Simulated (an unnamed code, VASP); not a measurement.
**H in two plane-wave programs**

Wanted: the spread between two codes on one cell, functional and k mesh. The two relaxations start from unlike cells of this crystal (the structure described is the unnamed code's start), so only their ends are compared.

Main program and level: unnamed code; plane waves, with VASP 6.6.1 beside it; PBEsol.

## Step 1: The structure

Symmetry: P4/mmm, No. 123, tetragonal system. The conventional cell has a = 2.650 Å, b = 2.650 Å, c = 0.980 Å, α = 90.00°, β = 90.00°, γ = 90.00°. Nearest to H lie 2 H at 0.98 Å.

## Step 2: unnamed code: relaxation of cell and atoms, PBEsol, pair 1

Unnamed-code runs on norm-conserving files, of PseudoDojo where its log says so.

The relaxed volume is the usual yardstick between codes: in a stiff, nearly cubic crystal its relative difference is about their pressure difference at one cell divided by the bulk modulus.

input.yaml reads:

```yaml
crystal:
  lattice:
    - [2.6496387389, 0.0, 0.0]
    - [0.0, 2.6496387389, 0.0]
    - [0.0, 0.0, 0.98049292]
  atoms:
    - { symbol: H, position: [0.0, 0.0, 0.5] }
kpoints:
  mp_grid: { grid: [10, 10, 24] }
hamiltonian:
  xc: pbesol
  pseudopotentials: { kind: nc }
scf:
  occupations: { method: gaussian, width: 0.02 }
output:
  forces: true
  stress: true
  eigenvalues: true
relax:
  adjacent_minimum: "off"
  f_tol: 0.005
  max_steps: 80
  cell: { stress_tol: 0.05 }
```

On the command line:

```bash
> dft run input.yaml --threads 4 --pin off --max-ram 7168MiB --backend cpu --events-out ev --progress --plain --runs-dir out
```

Numbers of over 12 decimals in the logs are rounded to 6 here.

What it wrote:

```text
Engine: dft, aarch64-unknown-linux-gnu
Pseudopotentials: kind: nc
Pseudopotential: H, nc, valence charge 1, recommended cutoff 979.609905 eV (normal), H.nc.paw (PseudoDojo's, or run here from an input of PseudoDojo's: the run reads no file of this project's for it)
Functional definition: PBEsol
  exchange = pbesol_x
  correlation = pbesol_c
Crystal: 1 atoms, lattice volume = 6.884 Å³
Basis set: ecut = 979.609905 eV, 485 PW (Γ), exchange–correlation on 60×60×24 points (8 copies of the dense FFT grid, shifted against one another)
Bands: 5, of which v1, the nominal top of the filled ones, is band 1 counted from 1 (0 counted from 0)
Symmetry: 16 space group operations
Space group: P4/mmm (ITA 123), of the structure as read, at distance tolerance 1.9e-5 Å
k-points: 273 of 2400
Non-local potential: H, projectors of the file, l = 0: 2, l = 1: 1
Initial density: superposition of atomic densities (chi_scale 0.1, normalization cell)
Initial wavefunctions: pseudopotential atomic-orbital guess
Functional: x = pbesol(κ = 0.804, μ = 0.123457), c = pbesol(β = 0.046)
SCF iter   1: F=—  HF=-15.376915 eV  |F-HF|=—  |Δ(HF+E_count)|=         —  Δρ=6.66e-2  dr2=2.77e-1  ethr=3.10e-3  ⟨swp⟩=4.4  Hψ=13413  notcnv=0
preconditioner: auto → none  [insulator: Δε(μ)=0.092 eV  Ē_g=32.194 eV  σ=0.020 eV  W_gap=0.87  n_scr=0 (ndim 8)  ℏωp=14.2 eV  f_vac=0.000  D(μ)=0.19/eV (n_scr^D=0)  ε∞_Penn≈1.2]
SCF iter   2: F=—  HF=-15.296708 eV  |F-HF|=—  |Δ(HF+E_count)|=   8.02e-2  Δρ=2.78e-2  dr2=4.97e-2  ethr=3.10e-3  ⟨swp⟩=1.9  Hψ=4069  notcnv=0
SCF iter   3: F=—  HF=-15.282111 eV  |F-HF|=—  |Δ(HF+E_count)|=   1.46e-2  Δρ=7.41e-4  dr2=2.33e-5  ethr=3.10e-3  ⟨swp⟩=2.0  Hψ=3491  notcnv=0
SCF iter   4: F=—  HF=-15.282165 eV  |F-HF|=—  |Δ(HF+E_count)|=   5.38e-5  Δρ=1.37e-4  dr2=6.28e-7  ethr=2.33e-6  ⟨swp⟩=2.0  Hψ=3678  notcnv=0
SCF iter   5: F=-15.282168 eV  HF=-15.282168 eV  |F-HF|=8.57e-9  |Δ(HF+E_count)|=   2.44e-6  Δρ=8.23e-6  dr2=2.22e-9  ethr=1.00e-8  ⟨swp⟩=4.3  Hψ=7508  notcnv=0
SCF 1 converged in 5 iterations: F = -15.282168 eV  dr2 = 2.22e-9
relax step   1: F+E_penalty+E_count = -15.28216761 eV  Δ(F+E_penalty+E_count) = +0.000e0 eV  max|allowed force component| = 0.000e0 eV/Å  Δτ_max = 0.0000 Å  P = +1.395 GPa  Ω = 6.884 Å³  (5 SCF iters, dr2 threshold 1.00e-7 eV, accepted)
[...]
relax step   2: F+E_penalty+E_count = -15.28535221 eV  Δ(F+E_penalty+E_count) = -3.185e-3 eV  max|allowed force component| = 0.000e0 eV/Å  Δτ_max = 0.0000 Å  P = -0.820 GPa  Ω = 6.875 Å³  energy of the carried Pulay correction = -7.155e-6 eV  (5 SCF iters, dr2 threshold 1.00e-7 eV, accepted)
[...]
relax step   3: F+E_penalty+E_count = -15.28603949 eV  Δ(F+E_penalty+E_count) = -6.873e-4 eV  max|allowed force component| = 0.000e0 eV/Å  Δτ_max = 0.0000 Å  P = -0.679 GPa  Ω = 6.732 Å³  energy of the carried Pulay correction = +4.556e-5 eV  (3 SCF iters, dr2 threshold 1.00e-7 eV, accepted)
[...]
relax step   4: F+E_penalty+E_count = -15.28733282 eV  Δ(F+E_penalty+E_count) = -1.293e-3 eV  max|allowed force component| = 0.000e0 eV/Å  Δτ_max = 0.0000 Å  P = +0.143 GPa  Ω = 6.056 Å³  energy of the carried Pulay correction = +3.105e-4 eV  (5 SCF iters, dr2 threshold 1.00e-7 eV, accepted)
[...]
relax step   5: F+E_penalty+E_count = -15.28738666 eV  Δ(F+E_penalty+E_count) = -5.385e-5 eV  max|allowed force component| = 0.000e0 eV/Å  Δτ_max = 0.0000 Å  P = -0.040 GPa  Ω = 6.253 Å³  energy of the carried Pulay correction = +2.306e-4 eV  (4 SCF iters, dr2 threshold 1.00e-7 eV, accepted)
[...]
relax step   6: F+E_penalty+E_count = -15.28741323 eV  Δ(F+E_penalty+E_count) = -2.657e-5 eV  max|allowed force component| = 0.000e0 eV/Å  Δτ_max = 0.0000 Å  P = -0.002 GPa  Ω = 6.213 Å³  energy of the carried Pulay correction = +2.467e-4 eV  (3 SCF iters, dr2 threshold 1.49e-8 eV, accepted)
[...]
relax step   7: F+E_penalty+E_count = -15.28727418 eV  Δ(F+E_penalty+E_count) = +1.391e-4 eV  max|allowed force component| = 0.000e0 eV/Å  Δτ_max = 0.0000 Å  P = -0.037 GPa  Ω = 6.213 Å³  stress off target by 4.81e-2 GPa  SCF on the basis re-selected at this cell (its energy is not comparable with the rows above)  (3 SCF iters)
basis re-selected at this cell: Δ(F+E_penalty+E_count) = +1.391e-4 eV, ΔP = -0.035 GPa vs the last step (what re-selecting the basis moved, of the pressure what is left beyond the Pulay correction that the steps carried, after the strain that the cell walked since its last selection, with what the two solves' SCF thresholds leave and, on support functions, any second-order correction that the steps lacked; it is no measure of the basis error at this ecutwfc). The dense FFT grid was sized anew with the basis: this SCF ran on 27×27×12 points, the steps before it on 30×30×12, so part of this shift can come from that change (see relax.cell in the input reference). [rest of the remark cut]
SCF converged after 3 iterations
Free energy (F): -15.287274 eV
Harris-Foulkes:  -15.287274 eV  (|F-HF|=8.49e-11)
Internal energy: -15.287235 eV  (E = F + TS)
E sigma→0 (E₀):  -15.287255 eV
Entropy (-TS):   -0.000039 eV (-0.039 meV/atom)
Fermi energy:    -0.897815 eV
--- Per-component energies (eV) ---
  E_band       = -7.208225
  E_kinetic    = 14.370195
  E_local      = -14.461265  (includes V_loc(G=0)·N_el)
  E_nonlocal   = -2.275563
  E_hartree    = 3.440037
  E_xc         = -9.010431
  E_vxc        = -11.721656  (∫ρ·V_xc dr)
  E_ewald      = -7.350208
  E_smearing   = -0.000039  (= −TS)
  E_closure    = 0.000000  (closes the sum)
  Σ components = -15.287274   (vs F -15.287274, Δ=0.00e0)
--- Forces (eV/Å), atoms counted from 1 ---
  atom   1  H      0.00000000     0.00000000     0.00000000
  max |Σ_I F_I| component: 1.64e-31 eV/Å
--- Stress (GPa, compression-positive) ---
       -0.048148      -0.000000      -0.000000
       -0.000000      -0.048148      -0.000000
       -0.000000      -0.000000      -0.014827
  P = ⅓ Tr σ = -0.0370 GPa (-0.370 kbar)
--- Band table (eV; the first three rows and the last of 273) ---
  k-point 0: bands = ["-12.0904", "10.5083", "16.7219", "16.7219", "19.5625"]
  k-point 1: bands = ["-11.8301", "10.7682", "16.9844", "16.9844", "19.8251"]
  k-point 2: bands = ["-11.0492", "11.5474", "17.7720", "17.7720", "20.6128"]
  k-point 272: bands = ["24.1958", "34.3900", "43.6433", "43.6433", "44.2260"]
--- Relaxed structure (6 steps of the walk, 6 accepted, 1 SCFs on fresh bases) ---
  F+E_penalty+E_count = -15.28727418 eV   max|allowed force component| = 0.000e0 eV/Å   (the final SCF, on the basis selected at the relaxed cell)
  cell:  # Å, volume = 6.2129 Å³
    - [2.495981, 0, 0.0]
    - [0, 2.495981, 0.0]
    - [0.0, 0.0, 0.997273]
  atoms:
    - { symbol: H, position: [0.0, 0.0, 0.500000] }
```

Elapsed: 6 s, on 4 threads of Arm Neoverse V1, shared host; peak memory 0.28 GiB.

In the SCF lines HF is the Harris–Foulkes energy and dr2 the Hartree energy of the density residual, in eV; the loop may stop once dr2 is under the threshold and the program's other checks hold. Hψ counts applications of the Hamiltonian.

## Step 3: VASP: relaxation of cell and atoms, PBEsol, pair 1

Its own start cell and the same functional, mesh and smearing now go to VASP, with its own data sets.

Lines of VASP's logs that name or quote its potential files are left out.

INCAR reads:

```
SYSTEM = H
PREC = Accurate
ENCUT = 500
EDIFF = 1E-07
NELM = 120
ISMEAR = 0
SIGMA = 0.02
LREAL = .FALSE.
ALGO = Normal
GGA = PS
NBANDS = 6
LORBIT = 11
LWAVE = .FALSE.
LCHARG = .FALSE.
ISIF = 3
IBRION = 2
NSW = 80
EDIFFG = -0.005
LASPH = .TRUE.
GGA_COMPAT = .FALSE.
NELMIN = 4
```

POSCAR reads:

```
H
1.0
    2.4749892879      0.0000000000      0.0000000000
    0.0000000000      2.4749892879      0.0000000000
    0.0000000000      0.0000000000      0.9970954466
H
1
Direct
    0.0000000000      0.0000000000      0.4999994901
```

KPOINTS reads:

```
Automatic mesh
0
Gamma
10 10 24
0 0 0
```

The projector-augmented-wave data sets are H (PBE family, release 64).

On the command line:

```bash
> mpirun -np 1 vasp_std
```

What it wrote:

```text
[banner, memory and clock lines left out]
running    1 mpi-ranks, on    1 nodes
 distrk:  each k-point on    1 cores,    1 groups
 distr:  one band on    1 cores,    1 groups

 POSCAR found type information on POSCAR H
 POSCAR found :  1 types and       1 ions
|                                                                             |
|               ----> ADVICE to this user running VASP <----                  |
|                                                                             |
|     You enforced a specific xc type in the INCAR file but a different       |
|     [... a line on the potential file left out ...]
|     I HOPE YOU KNOW WHAT YOU ARE DOING!                                     |
|                                                                             |

 LDA part: xc-table for (Slater+PW92), standard interpolation
 POSCAR, INCAR and KPOINTS ok, starting setup
 FFT: planning ... GRIDC
 FFT: planning ... GRID_SOFT
 FFT: planning ... GRID
 WAVECAR not read
 entering main loop
       N       E                     dE             d eps       ncg     rms          rms(c)
DAV:   1    -0.293600697431E+01   -0.29360E+01   -0.21944E+02  3582   0.675E+01
DAV:   2    -0.300339079177E+01   -0.67384E-01   -0.67384E-01  4338   0.504E+00
DAV:   3    -0.300341607381E+01   -0.25282E-04   -0.25282E-04  3816   0.852E-02
DAV:   4    -0.300341607730E+01   -0.34875E-08   -0.34820E-08  4668   0.898E-04
DAV:   5    -0.300341607735E+01   -0.46075E-10   -0.50574E-12  3768   0.734E-06    0.162E+00
DAV:   6    -0.295721701838E+01    0.46199E-01   -0.14663E-02  3624   0.386E-01    0.949E-01
DAV:   7    -0.293591818029E+01    0.21299E-01   -0.27408E-02  3576   0.590E-01    0.799E-02
DAV:   8    -0.293667834547E+01   -0.76017E-03   -0.75523E-04  3540   0.113E-01    0.126E-02
DAV:   9    -0.293668591400E+01   -0.75685E-05   -0.10021E-05  4284   0.112E-02    0.345E-03
DAV:  10    -0.293668767239E+01   -0.17584E-05   -0.21241E-06  3780   0.658E-03    0.353E-04
DAV:  11    -0.293668767933E+01   -0.69336E-08   -0.11698E-08  4164   0.505E-04
   1 F= -.29366877E+01 E0= -.29366683E+01  d E =-.293669E+01
[...]
2 F= -.29366948E+01 E0= -.29366754E+01  d E =-.708035E-05
[...]
3 F= -.29367135E+01 E0= -.29366941E+01  d E =-.258187E-04
[...]
4 F= -.29367396E+01 E0= -.29367202E+01  d E =-.519075E-04
[...]
5 F= -.29367452E+01 E0= -.29367258E+01  d E =-.575027E-04
[...]
6 F= -.29367505E+01 E0= -.29367311E+01  d E =-.628479E-04
[...]
7 F= -.29367490E+01 E0= -.29367296E+01  d E =0.149296E-05
 trial-energy change:    0.000001  1 .order    0.000002   -0.000018    0.000021
 step:   1.5904(harm=  1.5904)  dis= 0.00000  next Energy=    -2.936755 (dE=-0.414E-05)
 bond charge predicted
       N       E                     dE             d eps       ncg     rms          rms(c)
DAV:   1    -0.293675623461E+01   -0.72119E-05   -0.19480E-04  3600   0.588E-02    0.910E-03
DAV:   2    -0.293675523779E+01    0.99682E-06   -0.85853E-07  3474   0.528E-03    0.546E-03
DAV:   3    -0.293675467198E+01    0.56581E-06   -0.73495E-07  3522   0.292E-03    0.388E-04
DAV:   4    -0.293675467517E+01   -0.31858E-08   -0.11854E-09  1836   0.219E-04
   8 F= -.29367547E+01 E0= -.29367353E+01  d E =-.414798E-05
 curvature:  -1.36 expect dE=-0.222E-09 dE for cont linesearch -0.222E-09
 trial: gam=-0.00438 g(F)=  0.186E-66 g(S)=  0.164E-09 ort = 0.381E-07 (trialstep = 0.308E+01)
 search vector abs. value=  0.100E-09
 reached required accuracy - stopping structural energy minimisation
```

Parts of OUTCAR (step 3):

```text
ion  position               nearest neighbor table
   1  0.000  0.000  0.500-

  LATTYP: Found a simple tetragonal cell.
 ALAT       =     2.4749892879
 C/A-ratio  =     0.4028685908

 Subroutine GETGRP returns: Found 16 space group operations
 (whereof 16 operations were pure point group operations)

The static configuration has the point symmetry D_4h.

 Found    273 irreducible k-points:

   k-points           NKPTS =    273   k-points in BZ     NKDIM =    273   number of bands    NBANDS=      6

   dimension x,y,z NGX =    18 NGY =   18 NGZ =    8
   dimension x,y,z NGXF=    36 NGYF=   36 NGZF=   16

   ENCUT  =  500.0 eV  36.75 Ry    6.06 a.u.   4.51  4.51  1.82*2*pi/ulx,y,z

   NELECT =       1.0000    total number of electrons

 k-points in reciprocal lattice and weights: Automatic mesh
   0.00000000  0.00000000  0.00000000       0.000
   0.10000000  0.00000000  0.00000000       0.002
   0.20000000  0.00000000  0.00000000       0.002
   0.30000000  0.00000000  0.00000000       0.002
   0.40000000  0.00000000  0.00000000       0.002
   0.50000000  0.00000000  0.00000000       0.001
   0.10000000  0.10000000  0.00000000       0.002
   0.20000000  0.10000000  0.00000000       0.003
   0.30000000  0.10000000  0.00000000       0.003
[...]
0.50000000  0.40000000  0.50000000       0.002
   0.50000000  0.50000000  0.50000000       0.000

 average (electrostatic) potential at core
       1 -38.1094

 E-fermi :  -1.1785

 k-point     1 :       0.0000    0.0000    0.0000
  band No.  band energies     occupation
      1     -12.5199      2.00000
      2      10.6786      0.00000
      3      16.9964      0.00000
      4      16.9964      0.00000
      5      19.8355      0.00000
      6      40.7493      0.00000

 k-point     2 :       0.1000    0.0000    0.0000
  band No.  band energies     occupation
      1     -12.3598      2.00000
      2       9.3700      0.00000
      3      16.1699      0.00000
      4      17.2189      0.00000
      5      22.7472      0.00000
      6      37.0199      0.00000

 k-point     3 :       0.2000    0.0000    0.0000
  band No.  band energies     occupation
      1     -11.9077      2.00000
      2       6.6350      0.00000
      3      16.1958      0.00000
      4      17.8724      0.00000
      5      27.7833      0.00000
      6      33.0808      0.00000

  Total       -0.0000292     -0.0000292      0.0000412      0.0000000      0.0000000      0.0000000
  in kB       -0.0077711     -0.0077711      0.0109693      0.0000000      0.0000000      0.0000000
  external PRESSURE =      -0.0015243 kB  Pullay stress =       0.0000000 kB

  energy-cutoff  :      500.00
  volume of cell :        6.01
      direct lattice vectors                 reciprocal lattice vectors
     2.456115198  0.000000000 -0.000000000     0.407147027  0.000000000  0.000000000
     0.000000000  2.456115198 -0.000000000     0.000000000  0.407147027  0.000000000
    -0.000000000 -0.000000000  0.996649427     0.000000000  0.000000000  1.003361837

 POSITION                                       TOTAL-FORCE (eV/Angst)
 -----------------------------------------------------------------------------------
     -0.00000     -0.00000      0.49832        -0.000000     -0.000000      0.000000
 -----------------------------------------------------------------------------------
    total drift:                                0.000000      0.000000      0.000006

  FREE ENERGIE OF THE ION-ELECTRON SYSTEM (eV)
  ---------------------------------------------------
  free  energy   TOTEN  =        -2.9367546752 eV

  energy  without entropy=       -2.9367158591  energy(sigma->0) =       -2.93673527

 reached required accuracy - stopping structural energy minimisation

 total charge
# of ion       s       p       d       tot
------------------------------------------
    1        0.528   0.024   0.000   0.551

[... 3 further parts left out ...]
```

## Step 4: Comparison

Known differences besides the potentials themselves: the cutoff is 979.61 eV in the unnamed code and 500 eV in VASP; the unnamed code adds a Pulay correction to the stress that steers its cell, VASP none. Total energies have different zeros and are not compared.

The two programs side by side:

```csv
quantity,unnamed code,VASP,difference
volume (Å³),6.21,6.01,+3.34 %
"edge a after relaxation, in the typed setting (Å)",2.496,2.456,+1.62 %
"edge c after relaxation, in the typed setting (Å)",0.997,0.997,+0.07 %
```

## Step 5: unnamed code: relaxation of cell and atoms, PBEsol, pair 2

The relaxed volume is the usual yardstick between codes: in a stiff, nearly cubic crystal its relative difference is about their pressure difference at one cell divided by the bulk modulus. Its start cell is another than that of the pair before, and may be another structure of the material.

The two relaxations start from unlike cells of this crystal, so only their ends are compared.

input.yaml, the sections that differ from step 2:

```yaml
crystal:
  lattice:
    - [2.4959806699, 0.0, 0.0]
    - [0.0, 2.4959806699, 0.0]
    - [0.0, 0.0, 0.9972730663]
  atoms:
    - { symbol: H, position: [0.0, 0.0, 0.5] }
kpoints:
  mp_grid: { grid: [16, 16, 36] }
scf:
  occupations: { method: gaussian, width: 0.1 }
# hamiltonian, output, relax: as in step 2
```

On the command line:

```bash
> dft run input.yaml --threads 4 --pin off --max-ram 7168MiB --backend cpu --events-out ev --progress --plain --runs-dir out
```

What it wrote:

```text
[...]
Crystal: 1 atoms, lattice volume = 6.213 Å³
Basis set: ecut = 979.609905 eV, 437 PW (Γ), exchange–correlation on 54×54×24 points (8 copies of the dense FFT grid, shifted against one another)
Bands: 5, of which v1, the nominal top of the filled ones, is band 1 counted from 1 (0 counted from 0)
Symmetry: 16 space group operations
[...]
k-points: 855 of 9216
[...]
0.000000       0.005020       0.000000
        0.000000       0.000000      -0.015411
  P = ⅓ Tr σ = -0.0018 GPa (-0.018 kbar)
--- Band table (eV; the first three rows and the last of 855) ---
[...]
--- Relaxed structure (7 steps of the walk, 7 accepted, 2 SCFs on fresh bases) ---
[...]
cell:  # Å, volume = 6.9493 Å³
    - [2.643720, 0, 0.0]
    - [0, 2.643720, 0.0]
    - [0.0, 0.0, 0.994285]
  atoms:
    - { symbol: H, position: [0.0, 0.0, 0.500000] }
[key lines of the parts left out:]
SCF converged after 3 iterations
Free energy (F): -15.293518 eV
Fermi energy:    -1.216409 eV
```

The job ended after 18 s (4 threads of Arm Neoverse V1, shared host; peak memory 0.39 GiB).

[end of part 1 of 2]

[Lines on the potential files, build, host, timing and source positions are cut from VASP's logs without a mark.]

[Logs are printed without paths, hosts, clocks, repeated set-up lines and the standing remarks that a program may print on its own settings, such as how far it seeks lower states.]

[Hosts, paths, dates, database ids (printed as entryN), source tags and the programs' standing remarks are cut or masked in the printed files.]

[VASP runs that did not converge can be left out without a line of their own.]
